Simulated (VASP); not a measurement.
# InSb (P1) in VASP: a series of runs

The runs below take InSb through single point, with PBE.

All numbers are computed with VASP 6.6.1; they aren't measurements. Logs are shortened: lines on timing, memory, paths and dates and some standing lists are left out, and cuts for length are marked.

## (1) The cell of the first run

The typed cell holds 4 atoms: a = 4.313 Å, b = 4.299 Å, c = 6.195 Å, α = 90.42°, β = 90.68°, γ = 91.08°.

## (2) Single point, PBE

INCAR

```
SYSTEM = InSb
PREC = Accurate
ENCUT = 520
EDIFF = 1E-6
ISMEAR = 0
SIGMA = 0.1
LREAL = .False.
LASPH = .True.
NELM = 100
ALGO = Normal
ISIF = 2
LWAVE = .False.
LCHARG = .False.
GGA = PE
NBANDS = 26
```

KPOINTS

```
Automatic mesh
0
Gamma
  4 4 4
  0 0 0
```

POSCAR

```
InSb
1.0
    3.0206852759     -3.0781803870     -0.0260412173
    3.0106116926      3.0681658419     -0.0159738759
   -0.0420169173      0.0100087743      6.1948682490
In Sb
2 2
Direct
    0.2986667314      0.7175475953      0.2302731982
    0.7393991923      0.2648605966      0.7459795259
    0.7930640593      0.2425746367      0.2537466793
    0.1775650901      0.7755734131      0.7394068416
```

Potentials or basis: VASP PAW PBE potentials, release 64 (In_d, Sb).

Command:

```console
cat potpaw_PBE.64/In_d/POTCAR potpaw_PBE.64/Sb/POTCAR > POTCAR
mpirun -np 1 vasp_std > vasp.out
```

OUTCAR:

```text
SYSTEM = InSb
   PREC = Accurate
   ENCUT = 520
   EDIFF = 1E-6
   ISMEAR = 0
   LREAL = .False.
   LASPH = .True.
   NELM = 100
   ISIF = 2
   GGA = PE

 ion  position               nearest neighbor table
   1  0.299  0.718  0.230-   3 2.96   3 2.98   3 3.08   4 3.09   3 3.17   4 3.21
   2  0.739  0.265  0.746-   4 2.85   4 2.87   3 3.06   3 3.15   4 3.18   4 3.30
   3  0.793  0.243  0.254-   1 2.96   1 2.98   2 3.06   1 3.08   2 3.15   1 3.17
   4  0.178  0.776  0.739-   2 2.85   2 2.87   1 3.09   2 3.18   1 3.21   2 3.30

  LATTYP: Found a triclinic cell.
 ALAT       =     4.2985671522
 B/A-ratio  =     1.7601378417
 C/A-ratio  =     1.0033156080
 COS(alpha) =     0.0009436067
 COS(beta)  =     0.0188706284
 COS(gamma) =     0.5741251623

  Lattice vectors:

 A1 = (   3.0106116926,   3.0681658419,  -0.0159738759)
 A2 = (   3.0526286099,   3.0581570676,  -6.2108421249)
 A3 = (  -3.0206852759,   3.0781803870,   0.0260412173)

Analysis of symmetry for initial positions (statically):
=====================================================================
 Subroutine PRICEL returns:
 Original cell was already a primitive cell.

 Routine SETGRP: Setting up the symmetry group for a
 triclinic supercell.

 Subroutine GETGRP returns: Found  1 space group operations
 (whereof  1 operations were pure point group operations)
 out of a pool of  2 trial point group operations.

The static configuration has the point symmetry C_1 .

Analysis of symmetry for dynamics (positions and initial velocities):
=====================================================================
 Subroutine PRICEL returns:
 Original cell was already a primitive cell.

 Routine SETGRP: Setting up the symmetry group for a
 triclinic supercell.

 Subroutine GETGRP returns: Found  1 space group operations
 (whereof  1 operations were pure point group operations)
 out of a pool of  2 trial point group operations.

The dynamic configuration has the point symmetry C_1 .

 Subroutine INISYM returns: Found  1 space group operations
 (whereof  1 operations are pure point group operations),
 and found     1 'primitive' translations

----------------------------------------------------------------------------------------

                                     Primitive cell

  volume of cell :     114.8172

  direct lattice vectors                    reciprocal lattice vectors
     3.020685276 -3.078180387 -0.026041217     0.165541765 -0.162429240  0.001385223
     3.010611693  3.068165842 -0.015973876     0.166078429  0.162969068  0.000863131
    -0.042016917  0.010008774  6.194868249     0.001124128 -0.000262573  0.161431982

  length of vectors
     4.312819516  4.298567152  6.195018823     0.231925102  0.232683705  0.161436110

  position of ions in fractional coordinates (direct lattice)
     0.298666731  0.717547595  0.230273198
     0.739399192  0.264860597  0.745979526
     0.793064059  0.242574637  0.253746679
     0.177565090  0.775573413  0.739406842

  ion indices of the primitive-cell ions
   primitive index   ion index
                 1           1
                 2           2
                 3           3
                 4           4

----------------------------------------------------------------------------------------

 KPOINTS: Automatic mesh

Automatic generation of k-mesh.
 Grid dimensions read from file:
 generate k-points for:    4    4    4

 Generating k-lattice:

  Cartesian coordinates                     Fractional coordinates (reciprocal lattice)
     0.041385441 -0.040607310  0.000346306     0.250000000 -0.000000000 -0.000000000
     0.041519607  0.040742267  0.000215783    -0.000000000  0.250000000  0.000000000
     0.000281032 -0.000065643  0.040357996    -0.000000000 -0.000000000  0.250000000

  Length of vectors
     0.057981275  0.058170926  0.040359027

  Shift w.r.t. Gamma in fractional coordinates (k-lattice)
     0.000000000  0.000000000  0.000000000

 Subroutine IBZKPT returns following result:
 ===========================================

 Found     36 irreducible k-points:

 Following reciprocal coordinates:
            Coordinates               Weight
  0.000000  0.000000  0.000000      1.000000
  0.250000  0.000000  0.000000      2.000000
  0.500000  0.000000  0.000000      1.000000
 -0.000000  0.250000  0.000000      2.000000
  0.250000  0.250000  0.000000      2.000000
  0.500000  0.250000  0.000000      2.000000
[... 16 lines left out ...]
 -0.000000 -0.250000  0.250000      2.000000
  0.250000 -0.250000  0.250000      2.000000
 [... further k-points ...]
   k-points           NKPTS =     36   k-points in BZ     NKDIM =     36   number of bands    NBANDS=     26
   number of dos      NEDOS =    301   number of ions     NIONS =      4
   total plane-waves  NPLWV =  49152
   dimension x,y,z NGX =    32 NGY =   32 NGZ =   48
   dimension x,y,z NGXF=    64 NGYF=   64 NGZF=   96
   ions per type =               2   2
   NGX,Y,Z   is equivalent  to a cutoff of  12.34, 12.38, 12.88 a.u.
   NGXF,Y,Z  is equivalent  to a cutoff of  24.67, 24.75, 25.76 a.u.
 SYSTEM =  InSb
   PREC   = accura    normal or accurate (medium, high low for compatibility)
   ISTART =      0    job   : 0-new  1-cont  2-samecut
   ICHARG =      2    charge: 1-file 2-atom 10-const
   ISPIN  =      1    spin polarized calculation?
   LNONCOLLINEAR =      F non collinear calculations
   LSORBIT =      F    spin-orbit coupling
   LASPH  =      T    aspherical Exc in radial PAW
   ENCUT  =  520.0 eV  38.22 Ry    6.18 a.u.   8.02  7.99 11.52*2*pi/ulx,y,z
   NELM   =    100;   NELMIN=  2; NELMDL= -5     # of ELM steps
   EDIFF  = 0.1E-05   stopping-criterion for ELM
   LREAL  =      F    real-space projection
   EDIFFG = 0.1E-04   stopping-criterion for IOM
   NSW    =      0    number of steps for IOM
   IBRION =     -1    ionic relax: 0-MD 1-quasi-New 2-CG
   NFREE  =      0    steps in history (QN), initial steepest desc. (CG)
   ISIF   =      2    stress and relaxation
   ISYM   =      2    0-nonsym 1-usesym 2-fastsym
   POTIM  = 0.5000    time-step for ionic-motion
   TEBEG  =    0.0;   TEEND  =   0.0 temperature during run
   PSTRESS=    0.0 pullay stress
   NELECT =      36.0000    total number of electrons
   NUPDOWN=      -1.0000    fix difference up-down
   EMIN   =  10.00;   EMAX   =-10.00  energy-range for DOS
   EFERMI =   0.00;   METHOD = LEGACY
   ISMEAR =     0;   SIGMA  =   0.10  broadening in eV -4-tet -1-fermi 0-gaus
   EFERMI_NEDOS =   21; number of points for ismear=-14 and -15
   IALGO  =     38    algorithm
   IMIX   =      4    mixing-type and parameters
     AMIX     =   0.40;   BMIX     =  1.00
     AMIX_MAG =   1.60;   BMIX_MAG =  1.00
  volume/ion in A,a.u.               =      28.70       193.71
  Fermi-wavevector in a.u.,A,eV,Ry     =   1.112176  2.101707 16.829515  1.236934
  Thomas-Fermi vector in A             =   2.248747
   LORBIT       =      0    0 simple, 1 ext, 2 COOP (PROOUT), +10 PAW based schemes
   GGA     = PE    functional components
   LHFCALC =     F    Hartree Fock is set to
   AEXX    =    0.0000 exact exchange contribution
   IVDW    =     0    specifies the selected vdW correction
   LEPSILON=     F    determine dielectric tensor
   LRPA    =     F    only Hartree local field effects (RPA)
 non-spin polarized calculation
 Gauss-broadening in eV      SIGMA  =   0.10
  energy-cutoff  :      520.00
  volume of cell :      114.82
 maximum number of plane-waves:      3124
   NGX = 17   NGY = 15   NGZ = 23

 number of electron      36.0000004 magnetization

 Free energy of the ion-electron system (eV)
  ---------------------------------------------------
  ext. energy  EPLUGINS =         0.00000000
  ---------------------------------------------------
  free energy    TOTEN  =       -12.95851391 eV

  energy without entropy =      -12.93868728  energy(sigma->0) =      -12.94860059

 E-fermi :   6.7057     XC(G=0):  -9.7585

 val. band max:        6.6981330894   @ k =   0.0000   0.5000   0.2500
 cond. band min:       6.7092883853   @ k =   0.0000   0.0000   0.0000
 fundamental gap:      0.0111552959
 Fermi energy:         6.7056585248

 k-point     1 :       0.0000    0.0000    0.0000
  band No.  band energies     occupation
      1      -7.8004      2.00000
      2      -7.7031      2.00000
      3      -7.6858      2.00000
      4      -7.6783      2.00000
      5      -7.6725      2.00000
      6      -7.6616      2.00000
[... 18 lines left out ...]
     25      12.8340      0.00000
     26      13.0300      0.00000

 k-point     2 :       0.2500    0.0000    0.0000
  band No.  band energies     occupation
      1      -7.7708      2.00000
      2      -7.7198      2.00000
      3      -7.6962      2.00000
      4      -7.6808      2.00000
      5      -7.6686      2.00000
      6      -7.6543      2.00000
[... 18 lines left out ...]
     25      12.6121      0.00000
     26      13.1097      0.00000

 k-point     3 :       0.5000    0.0000    0.0000
  band No.  band energies     occupation
      1      -7.7375      2.00000
      2      -7.7366      2.00000
      3      -7.7081      2.00000
      4      -7.6992      2.00000
      5      -7.6526      2.00000
      6      -7.6490      2.00000
[... 18 lines left out ...]
     25      11.7676      0.00000
     26      13.8533      0.00000

 k-point     4 :      -0.0000    0.2500    0.0000
  band No.  band energies     occupation
      1      -7.7695      2.00000
      2      -7.7248      2.00000
      3      -7.6962      2.00000
      4      -7.6764      2.00000
      5      -7.6671      2.00000
      6      -7.6521      2.00000
[... 18 lines left out ...]
     25      12.7041      0.00000
     26      12.8814      0.00000

 k-point     5 :       0.2500    0.2500    0.0000
  band No.  band energies     occupation
      1      -7.7743      2.00000
      2      -7.7507      2.00000
      3      -7.6999      2.00000
      4      -7.6664      2.00000
      5      -7.6640      2.00000
      6      -7.6531      2.00000
[... 18 lines left out ...]
     25      13.1235      0.00000
     26      13.4557      0.00000

 k-point     6 :       0.5000    0.2500    0.0000
  band No.  band energies     occupation
      1      -7.7970      2.00000
      2      -7.7801      2.00000
      3      -7.6814      2.00000
      4      -7.6698      2.00000
      5      -7.6653      2.00000
      6      -7.6572      2.00000
[... 427 lines left out ...]
 k-point    21 :       0.5000    0.5000    0.2500
  band No.  band energies     occupation
      1      -7.8299      2.00000
      2      -7.8071      2.00000
      3      -7.6754      2.00000
      4      -7.6646      2.00000
      5      -7.6612      2.00000
      6      -7.6557      2.00000
[... 18 lines left out ...]
     25      15.2718      0.00000
     26      15.4174      0.00000

 k-point    22 :      -0.2500    0.5000    0.2500
  band No.  band energies     occupation
      1      -7.7930      2.00000
      2      -7.7701      2.00000
      3      -7.6887      2.00000
      4      -7.6707      2.00000
      5      -7.6573      2.00000
      6      -7.6536      2.00000
[... 18 lines left out ...]
     25      12.6920      0.00000
     26      12.9551      0.00000

 k-point    23 :      -0.0000   -0.2500    0.2500
  band No.  band energies     occupation
      1      -7.7557      2.00000
      2      -7.7242      2.00000
      3      -7.6989      2.00000
      4      -7.6839      2.00000
      5      -7.6679      2.00000
      6      -7.6554      2.00000
[... 18 lines left out ...]
     25      12.2082      0.00000
     26      12.8108      0.00000

 k-point    24 :       0.2500   -0.2500    0.2500
  band No.  band energies     occupation
      1      -7.7710      2.00000
      2      -7.7471      2.00000
      3      -7.6979      2.00000
      4      -7.6752      2.00000
      5      -7.6566      2.00000
      6      -7.6526      2.00000
[... 18 lines left out ...]
     25      13.0509      0.00000
     26      13.2459      0.00000

 [... further k-points ...]

------------------------ aborting loop because EDIFF is reached ----------------------------------------

  FORCE on cell =-STRESS in cart. coord.  units (eV):
  Direction    XX          YY          ZZ          XY          YZ          ZX
  --------------------------------------------------------------------------------------
  -------------------------------------------------------------------------------------
  Total        1.5120185      2.6243145     -0.2914222      0.1385108     -0.0046446     -0.0945138
  in kB       21.0989434     36.6200973     -4.0665507      1.9328008     -0.0648118     -1.3188608
  external PRESSURE =      17.8841633 kB  Pullay stress =       0.0000000 kB

 VOLUME and BASIS-vectors are now :
 -----------------------------------------------------------------------------
  energy-cutoff  :      520.00
  volume of cell :      114.82
      direct lattice vectors                 reciprocal lattice vectors
     3.020685276 -3.078180387 -0.026041217     0.165541765 -0.162429240  0.001385223
     3.010611693  3.068165842 -0.015973876     0.166078429  0.162969068  0.000863131
    -0.042016917  0.010008774  6.194868249     0.001124128 -0.000262573  0.161431982

 POSITION                                       TOTAL-FORCE (eV/Angst)
 -----------------------------------------------------------------------------------
      3.05276      1.28451      1.40727         0.233998      0.243053      0.053206
      2.99954     -1.45590      4.59776        -0.546292      0.550712      0.058225
      3.11523     -1.69440      1.54740        -0.335877     -0.311740     -0.028947
      2.84025      1.84041      4.56352         0.648172     -0.482025     -0.082483
 -----------------------------------------------------------------------------------
    total drift:                                0.000449      0.000327     -0.000402

  FREE ENERGIE OF THE ION-ELECTRON SYSTEM (eV)
  ---------------------------------------------------
  free  energy   TOTEN  =       -12.9585139104 eV

  energy  without entropy=      -12.9386872793  energy(sigma->0) =      -12.94860059
```

Wall time 59 s (1 thread of Intel Xeon Platinum 8375C at 2.90GHz (Ice Lake), shared host); peak memory 0.26 GiB.

What came out:

```yaml
Free_energy: -12.9585 eV
Pressure: 1.8 GPa
Largest_force: 0.812 eV/Å
Band_gap_on_the_k_mesh: zero (band 18 reaches 7.22 eV, above the bottom of band 19 at 4.73 eV)
```

Forces on the atoms (eV/Å):
```
In   0.234  0.243  0.053
In  -0.546  0.551  0.058
Sb  -0.336 -0.312 -0.029
Sb   0.648 -0.482 -0.082
```

Stress tensor (GPa, compression positive):
```
 2.11  0.19 -0.13
 0.19  3.66 -0.01
-0.13 -0.01 -0.41
```

Levels at points of the mesh, in eV from the Fermi level:
```
           k point  band 14  band 15  band 16  band 17  band 18  band 19  band 20  band 21  band 22  band 23
(0.00, 0.00, 0.00)    -3.18    -2.10    -1.98    -0.40    -0.27     0.00     0.31     3.35     5.29     5.59
(0.50, 0.00, 0.00)    -4.76    -2.87    -2.09    -0.36     0.51     1.48     1.67     2.93     3.95     4.13
(0.00, 0.50, 0.00)    -5.22    -2.58    -2.43    -0.13     0.07     1.66     1.76     2.96     3.45     4.28
(0.50, 0.50, 0.00)    -4.40    -3.70    -3.14    -2.20    -2.05    -1.97    -1.82     2.80     3.25     7.92
(0.00, 0.00, 0.50)    -3.00    -1.34    -1.31    -1.22    -1.21    -0.07     0.17     3.79     4.00     5.14
(0.50, 0.00, 0.50)    -6.27     0.03     0.10     0.15     0.37     2.19     2.28     2.49     2.63     2.72
(0.00, 0.50, 0.50)    -6.32     0.12     0.22     0.28     0.36     2.00     2.22     2.27     2.46     2.68
(0.50, 0.50, 0.50)    -4.77    -3.64    -3.55    -3.52    -3.25     1.65     1.71     3.21     3.44     5.97
```

Caveat: the k points lie up to 0.37 Å⁻¹ apart; spin-orbit coupling is left out, which moves the levels of the heavy elements.

(Part 1 of 2 ends here.)
